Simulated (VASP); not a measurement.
# MnO (R3m) in VASP: notebook, part 2 of 3

VASP 6.6.1. Earlier steps stand in the parts before.

### Step 3. Xc static, LDA, collinear spin, ferromagnetic start

POSCAR.step1 reads:

```
MnO
1.0
    0.0000000000      2.2459280230      2.2459280230
    2.2459280230      0.0000000000      2.2459280230
    2.2459280230      2.2459280230      0.0000000000
Mn O
1 1
Direct
    0.0000000000      0.0000000000      0.0000000000
    0.5000000000      0.5000000000      0.5000000000
```

POSCAR.step2 reads:

```
MnO
1.0
    0.0000000000      2.2239077028      2.2239077028
    2.2239077028      0.0000000000      2.2239077028
    2.2239077028      2.2239077028      0.0000000000
Mn O
1 1
Direct
    0.0000000000      0.0000000000      0.0000000000
    0.5064902700      0.5064902700      0.5064902700
```

INCAR reads:

```
PREC = Accurate ; ENCUT = 520
EDIFF = 1E-7 ; ISMEAR = 0
SIGMA = 0.02 ; LREAL = False
LASPH = True ; GGA_COMPAT = False
ALGO = Normal ; NELM = 150
ISIF = 2 ; LWAVE = False
LCHARG = False ; ISPIN = 2
MAGMOM = 4 0 ; LORBIT = 11
LMAXMIX = 4 ; GGA = CA
VOSKOWN = 1 ; NBANDS = 20
KPAR = 2
```

KPOINTS reads:

```
k-points
0
Gamma
  12 12 12
```

Potentials or basis: VASP PAW LDA potentials, release 64 (Mn_pv, O).

The run is started by

```
> cat potpaw_LDA.64/Mn_pv/POTCAR potpaw_LDA.64/O/POTCAR > POTCAR
> cp POSCAR.step1 POSCAR
> mpirun -np 2 vasp_std > vasp.out
> rm WAVECAR CHG
> cp POSCAR.step2 POSCAR
> mpirun -np 2 vasp_std > vasp.out
```

OUTCAR:

```text
PREC = Accurate
   ENCUT = 520
   EDIFF = 1E-7
   ISMEAR = 0
   LREAL = False
   LASPH = True
   NELM = 150
   ISIF = 2
   ISPIN = 2
   LORBIT = 11
   GGA = CA

 ion  position               nearest neighbor table
   1  0.000  0.000  0.000-   2 2.20   2 2.20   2 2.20   2 2.25   2 2.25   2 2.25
   2  0.506  0.506  0.506-   1 2.20   1 2.20   1 2.20   1 2.25   1 2.25   1 2.25

  LATTYP: Found a face centered cubic cell.
 ALAT       =     4.4478154056

  Lattice vectors:

 A1 = (   0.0000000000,   2.2239077028,   2.2239077028)
 A2 = (   2.2239077028,   0.0000000000,   2.2239077028)
 A3 = (   2.2239077028,   2.2239077028,   0.0000000000)

Analysis of symmetry for initial positions (statically):
=====================================================================
 Subroutine PRICEL returns:
 Original cell was already a primitive cell.

 Routine SETGRP: Setting up the symmetry group for a
 face centered cubic supercell.

 Subroutine GETGRP returns: Found  6 space group operations
 (whereof  6 operations were pure point group operations)
 out of a pool of 48 trial point group operations.

The static configuration has the point symmetry C_3v.

Analysis of symmetry for dynamics (positions and initial velocities):
=====================================================================
 Subroutine PRICEL returns:
 Original cell was already a primitive cell.

 Routine SETGRP: Setting up the symmetry group for a
 face centered cubic supercell.

 Subroutine GETGRP returns: Found  6 space group operations
 (whereof  6 operations were pure point group operations)
 out of a pool of 48 trial point group operations.

The dynamic configuration has the point symmetry C_3v.

Analysis of structural, dynamic, and magnetic symmetry:
=====================================================================
 Subroutine PRICEL returns:
 Original cell was already a primitive cell.

 Routine SETGRP: Setting up the symmetry group for a
 face centered cubic supercell.

 Subroutine GETGRP returns: Found  6 space group operations
 (whereof  6 operations were pure point group operations)
 out of a pool of 48 trial point group operations.

The overall configuration has the point symmetry C_3v.

 Subroutine INISYM returns: Found  6 space group operations
 (whereof  6 operations are pure point group operations),
 and found     1 'primitive' translations

----------------------------------------------------------------------------------------

                                     Primitive cell

  volume of cell :      21.9979

  direct lattice vectors                    reciprocal lattice vectors
     0.000000000  2.223907703  2.223907703    -0.224829474  0.224829474  0.224829474
     2.223907703  0.000000000  2.223907703     0.224829474 -0.224829474  0.224829474
     2.223907703  2.223907703  0.000000000     0.224829474  0.224829474 -0.224829474

  length of vectors
     3.145080435  3.145080435  3.145080435     0.389416073  0.389416073  0.389416073

  position of ions in fractional coordinates (direct lattice)
     0.000000000  0.000000000  0.000000000
     0.506490270  0.506490270  0.506490270

  ion indices of the primitive-cell ions
   primitive index   ion index
                 1           1
                 2           2

----------------------------------------------------------------------------------------

[... 63 lines left out ...]
   ISPIN  =      2    spin polarized calculation?
   LNONCOLLINEAR =      F non collinear calculations
   LSORBIT =      F    spin-orbit coupling
   LASPH  =      T    aspherical Exc in radial PAW
   ENCUT  =  520.0 eV  38.22 Ry    6.18 a.u.   5.85  5.85  5.85*2*pi/ulx,y,z
   NELM   =    150;   NELMIN=  2; NELMDL= -5     # of ELM steps
   EDIFF  = 0.1E-06   stopping-criterion for ELM
   LREAL  =      F    real-space projection
   EDIFFG = 0.1E-05   stopping-criterion for IOM
   NSW    =      0    number of steps for IOM
   IBRION =     -1    ionic relax: 0-MD 1-quasi-New 2-CG
   NFREE  =      0    steps in history (QN), initial steepest desc. (CG)
   ISIF   =      2    stress and relaxation
   ISYM   =      2    0-nonsym 1-usesym 2-fastsym
   POTIM  = 0.5000    time-step for ionic-motion
   TEBEG  =    0.0;   TEEND  =   0.0 temperature during run

   SCALEE = 1.0000    scale energy and forces
   PSTRESS=    0.0 pullay stress
   NELECT =      19.0000    total number of electrons
   NUPDOWN=      -1.0000    fix difference up-down
   EMIN   =  10.00;   EMAX   =-10.00  energy-range for DOS
   EFERMI =   0.00;   METHOD = LEGACY
   ISMEAR =     0;   SIGMA  =   0.02  broadening in eV -4-tet -1-fermi 0-gaus
   EFERMI_NEDOS =   21; number of points for ismear=-14 and -15
   IALGO  =     38    algorithm
   IMIX   =      4    mixing-type and parameters
     AMIX     =   0.40;   BMIX     =  1.00
     AMIX_MAG =   1.60;   BMIX_MAG =  1.00
  volume/ion in A,a.u.               =      11.00        74.22
  Fermi-wavevector in a.u.,A,eV,Ry     =   1.559071  2.946217 33.071721  2.430703
  Thomas-Fermi vector in A             =   2.662483
   LORBIT       =     11    0 simple, 1 ext, 2 COOP (PROOUT), +10 PAW based schemes
   GGA     = CA    functional components
   LHFCALC =     F    Hartree Fock is set to
   AEXX    =    0.0000 exact exchange contribution
   IVDW    =     0    specifies the selected vdW correction
   LEPSILON=     F    determine dielectric tensor
   LRPA    =     F    only Hartree local field effects (RPA)

   CSHIFT  =0.1000    complex shift for real part using Kramers Kronig

   OMEGAMAX=  -1.0    maximum frequency
 spin polarized calculation
 Gauss-broadening in eV      SIGMA  =   0.02
  energy-cutoff  :      520.00
  volume of cell :       22.00
 maximum number of plane-waves:       609
   NGX = 11   NGY = 11   NGZ = 11

 number of electron      18.9999993 magnetization       4.5864425

 Free energy of the ion-electron system (eV)
  ---------------------------------------------------
  ext. energy  EPLUGINS =         0.00000000
  ---------------------------------------------------
  free energy    TOTEN  =       -17.73825667 eV

  energy without entropy =      -17.73817549  energy(sigma->0) =      -17.73821608

 E-fermi :   7.1801     XC(G=0): -12.3734

 val. band max:        7.1770888086   @ k =   0.4167   0.0833   0.0000
 cond. band min:       7.1872221218   @ k =   0.4167   0.3333   0.4167
 fundamental gap:      0.0101333133
 Fermi energy:         7.1801276311

 spin component 1

 k-point     1 :       0.0000    0.0000    0.0000
  band No.  band energies     occupation
      1     -42.6151      1.00000
      2     -42.6143      1.00000
      3     -42.6143      1.00000
      4     -12.8405      1.00000
      5       3.3088      1.00000
      6       3.3146      1.00000
[... 541 lines left out ...]
     19      29.0189      0.00000
     20      30.1844      0.00000

 [... further k-points ...]

 spin component 2

 k-point     1 :       0.0000    0.0000    0.0000
  band No.  band energies     occupation
      1     -38.3368      1.00000
      2     -38.3363      1.00000
      3     -38.3363      1.00000
      4     -12.3703      1.00000
      5       3.7921      1.00000
      6       3.7921      1.00000
[... 541 lines left out ...]
     19      30.3411      0.00000
     20      31.0783      0.00000

 [... further k-points ...]
[... 5 lines left out ...]
  --------------------------------------------------------------------------------------
  -------------------------------------------------------------------------------------
  Total       -2.2485573     -2.2485573     -2.2485573     -0.0021746     -0.0021746     -0.0021746
  in kB     -163.7699715   -163.7699715   -163.7699715     -0.1583870     -0.1583870     -0.1583870
  external PRESSURE =    -163.7699715 kB  Pullay stress =       0.0000000 kB

 VOLUME and BASIS-vectors are now :
 -----------------------------------------------------------------------------
  energy-cutoff  :      520.00
  volume of cell :       22.00
      direct lattice vectors                 reciprocal lattice vectors
     0.000000000  2.223907703  2.223907703    -0.224829474  0.224829474  0.224829474
     2.223907703  0.000000000  2.223907703     0.224829474 -0.224829474  0.224829474
     2.223907703  2.223907703  0.000000000     0.224829474  0.224829474 -0.224829474

 POSITION                                       TOTAL-FORCE (eV/Angst)
 -----------------------------------------------------------------------------------
      0.00000      0.00000      0.00000         0.097709      0.097709      0.097709
      2.25278      2.25278      2.25278        -0.097709     -0.097709     -0.097709
 -----------------------------------------------------------------------------------
    total drift:                               -0.000050     -0.000050     -0.000050

  FREE ENERGIE OF THE ION-ELECTRON SYSTEM (eV)
  ---------------------------------------------------
  free  energy   TOTEN  =       -17.7382566721 eV

  energy  without entropy=      -17.7381754927  energy(sigma->0) =      -17.73821608

 total charge

# of ion       s       p       d       tot
------------------------------------------
    1        0.207   6.177   4.993  11.377
    2        1.549   3.379   0.000   4.928
--------------------------------------------------
tot          1.756   9.556   4.993  16.305

 magnetization (x)

# of ion       s       p       d       tot
------------------------------------------
    1        0.030   0.021   4.115   4.166
    2        0.028   0.156   0.000   0.185
--------------------------------------------------
tot          0.058   0.178   4.115   4.351
```

It took 51 s on 2 MPI ranks of Intel Xeon Platinum 8375C at 2.90GHz (Ice Lake), shared host; peak memory 0.21 GiB.

Results:

```yaml
Free_energy: -17.7383 eV
Pressure: -16.4 GPa
Largest_force: 0.169 eV/Å
Band_gap_on_the_k_mesh: none (metal or under the smearing width)
Net_moment: 4.59 μB per cell
Site_moments: Mn +4.17; O +0.18 μB
Valence_electrons_inside_the_program's_atomic_spheres: Mn 11.38; O 4.93
```

Forces in eV/Å, atoms in the order of the input:
```
Mn   0.098  0.098  0.098
O   -0.098 -0.098 -0.098
```

Caveat: a cell with one magnetic atom can't hold antiferromagnetic order, which such compounds often take; semilocal functionals often make such compounds metallic where correlation or magnetic order opens a gap, which also shifts bond lengths.

### Step 4. Xc static, PW91, collinear spin, ferromagnetic start

POSCAR.step1 is that of step 3.

POSCAR.step2 is that of step 3.

INCAR, as its differences from that of step 3:

```diff
@@ -8,4 +8,4 @@
 MAGMOM = 4 0 ; LORBIT = 11
-LMAXMIX = 4 ; GGA = CA
-VOSKOWN = 1 ; NBANDS = 20
+LMAXMIX = 4 ; GGA = 91
+VOSKOWN = 0 ; NBANDS = 20
 KPAR = 2
```

KPOINTS is that of step 3.

Potentials or basis: VASP PAW PBE potentials, release 64 (Mn_pv, O).

The run is started by

```
> cat potpaw_PBE.64/Mn_pv/POTCAR potpaw_PBE.64/O/POTCAR > POTCAR
> cp POSCAR.step1 POSCAR
> mpirun -np 2 vasp_std > vasp.out
> rm WAVECAR CHG
> cp POSCAR.step2 POSCAR
> mpirun -np 2 vasp_std > vasp.out
```

OUTCAR:

```text
PREC = Accurate
   ENCUT = 520
   EDIFF = 1E-7
   ISMEAR = 0
   LREAL = False
   LASPH = True
   NELM = 150
   ISIF = 2
   ISPIN = 2
   LORBIT = 11
   GGA = 91

 ion  position               nearest neighbor table
   1  0.000  0.000  0.000-   2 2.20   2 2.20   2 2.20   2 2.25   2 2.25   2 2.25
   2  0.506  0.506  0.506-   1 2.20   1 2.20   1 2.20   1 2.25   1 2.25   1 2.25

  LATTYP: Found a face centered cubic cell.
 ALAT       =     4.4478154056

  Lattice vectors:

 A1 = (   0.0000000000,   2.2239077028,   2.2239077028)
 A2 = (   2.2239077028,   0.0000000000,   2.2239077028)
 A3 = (   2.2239077028,   2.2239077028,   0.0000000000)

Analysis of symmetry for initial positions (statically):
=====================================================================
 Subroutine PRICEL returns:
 Original cell was already a primitive cell.

 Routine SETGRP: Setting up the symmetry group for a
 face centered cubic supercell.

 Subroutine GETGRP returns: Found  6 space group operations
 (whereof  6 operations were pure point group operations)
 out of a pool of 48 trial point group operations.

The static configuration has the point symmetry C_3v.

Analysis of symmetry for dynamics (positions and initial velocities):
=====================================================================
 Subroutine PRICEL returns:
 Original cell was already a primitive cell.

 Routine SETGRP: Setting up the symmetry group for a
 face centered cubic supercell.

 Subroutine GETGRP returns: Found  6 space group operations
 (whereof  6 operations were pure point group operations)
 out of a pool of 48 trial point group operations.

The dynamic configuration has the point symmetry C_3v.

Analysis of structural, dynamic, and magnetic symmetry:
=====================================================================
 Subroutine PRICEL returns:
 Original cell was already a primitive cell.

 Routine SETGRP: Setting up the symmetry group for a
 face centered cubic supercell.

 Subroutine GETGRP returns: Found  6 space group operations
[... 153 lines left out ...]
  ---------------------------------------------------
  free energy    TOTEN  =       -16.23695244 eV

  energy without entropy =      -16.23646235  energy(sigma->0) =      -16.23670740

 E-fermi :   7.4367     XC(G=0): -11.9223

 val. band max:        7.4325061677   @ k =   0.3333   0.2500  -0.1667
 cond. band min:       7.4386672410   @ k =   0.2500   0.1667   0.5000
 fundamental gap:      0.0061610732
 Fermi energy:         7.4366774297

 spin component 1

 k-point     1 :       0.0000    0.0000    0.0000
  band No.  band energies     occupation
      1     -42.7377      1.00000
      2     -42.7365      1.00000
      3     -42.7365      1.00000
      4     -12.8162      1.00000
      5       3.5775      1.00000
      6       3.5864      1.00000
[... 541 lines left out ...]
     19      29.4375      0.00000
     20      30.5735      0.00000

 [... further k-points ...]

 spin component 2

 k-point     1 :       0.0000    0.0000    0.0000
  band No.  band energies     occupation
      1     -38.3588      1.00000
      2     -38.3581      1.00000
      3     -38.3581      1.00000
      4     -12.3823      1.00000
      5       4.0193      1.00000
      6       4.0193      1.00000
[... 541 lines left out ...]
     19      30.7296      0.00000
     20      31.4234      0.00000

 [... further k-points ...]

------------------------ aborting loop because EDIFF is reached ----------------------------------------

  FORCE on cell =-STRESS in cart. coord.  units (eV):
  Direction    XX          YY          ZZ          XY          YZ          ZX
  --------------------------------------------------------------------------------------
  -------------------------------------------------------------------------------------
  Total       -0.3564439     -0.3564439     -0.3564439     -0.0092726     -0.0092726     -0.0092726
  in kB      -25.9610053    -25.9610053    -25.9610053     -0.6753523     -0.6753523     -0.6753523
  external PRESSURE =     -25.9610053 kB  Pullay stress =       0.0000000 kB

 VOLUME and BASIS-vectors are now :
 -----------------------------------------------------------------------------
  energy-cutoff  :      520.00
  volume of cell :       22.00
      direct lattice vectors                 reciprocal lattice vectors
     0.000000000  2.223907703  2.223907703    -0.224829474  0.224829474  0.224829474
     2.223907703  0.000000000  2.223907703     0.224829474 -0.224829474  0.224829474
     2.223907703  2.223907703  0.000000000     0.224829474  0.224829474 -0.224829474

 POSITION                                       TOTAL-FORCE (eV/Angst)
 -----------------------------------------------------------------------------------
      0.00000      0.00000      0.00000         0.110364      0.110364      0.110364
      2.25278      2.25278      2.25278        -0.110364     -0.110364     -0.110364
 -----------------------------------------------------------------------------------
    total drift:                               -0.000050     -0.000050     -0.000051

  FREE ENERGIE OF THE ION-ELECTRON SYSTEM (eV)
  ---------------------------------------------------
  free  energy   TOTEN  =       -16.2369524447 eV

  energy  without entropy=      -16.2364623502  energy(sigma->0) =      -16.23670740

 total charge

# of ion       s       p       d       tot
------------------------------------------
    1        0.201   6.175   4.989  11.365
    2        1.558   3.410   0.000   4.968
--------------------------------------------------
tot          1.759   9.585   4.989  16.333

 magnetization (x)

# of ion       s       p       d       tot
------------------------------------------
    1        0.030   0.023   4.186   4.239
    2        0.028   0.160   0.000   0.188
--------------------------------------------------
tot          0.058   0.183   4.186   4.426
```

OUTCAR.step1:

```text
PREC = Accurate
   ENCUT = 520
   EDIFF = 1E-7
   ISMEAR = 0
   LREAL = False
   LASPH = True
   NELM = 150
   ISIF = 2
   ISPIN = 2
[... 1361 lines left out ...]

 total charge

# of ion       s       p       d       tot
------------------------------------------
    1        0.197   6.166   4.970  11.332
    2        1.558   3.401   0.000   4.959
--------------------------------------------------
tot          1.754   9.567   4.970  16.291

 magnetization (x)

# of ion       s       p       d       tot
------------------------------------------
    1        0.031   0.023   4.276   4.330
    2        0.028   0.173   0.000   0.200
--------------------------------------------------
tot          0.058   0.196   4.276   4.530
```

Run time: 74 s. Hardware: 2 MPI ranks of Intel Xeon Platinum 8375C at 2.90GHz (Ice Lake), shared host; peak memory 0.23 GiB.

Results:

| Quantity | Value |
| --- | --- |
| Free energy | -16.2370 eV |
| Pressure | -2.6 GPa |
| Largest force | 0.191 eV/Å |
| Band gap on the k mesh | none (metal or under the smearing width) |
| Net moment | 4.66 μB per cell |
| Site moments | Mn +4.24; O +0.19 μB |
| Valence electrons inside the program's atomic spheres | Mn 11.37; O 4.97 |

Forces on the atoms (eV/Å):
```
Mn   0.110  0.110  0.110
O   -0.110 -0.110 -0.110
```

Stress tensor (GPa, compression positive):
```
-2.60 -0.07 -0.07
-0.07 -2.60 -0.07
-0.07 -0.07 -2.60
```

Caveat: the PAW data sets were made with another functional, which shifts forces and pressure a little; a cell with one magnetic atom can't hold antiferromagnetic order, which such compounds often take; semilocal functionals often make such compounds metallic where correlation or magnetic order opens a gap, which also shifts bond lengths.

(Continued in part 3 of 3.)
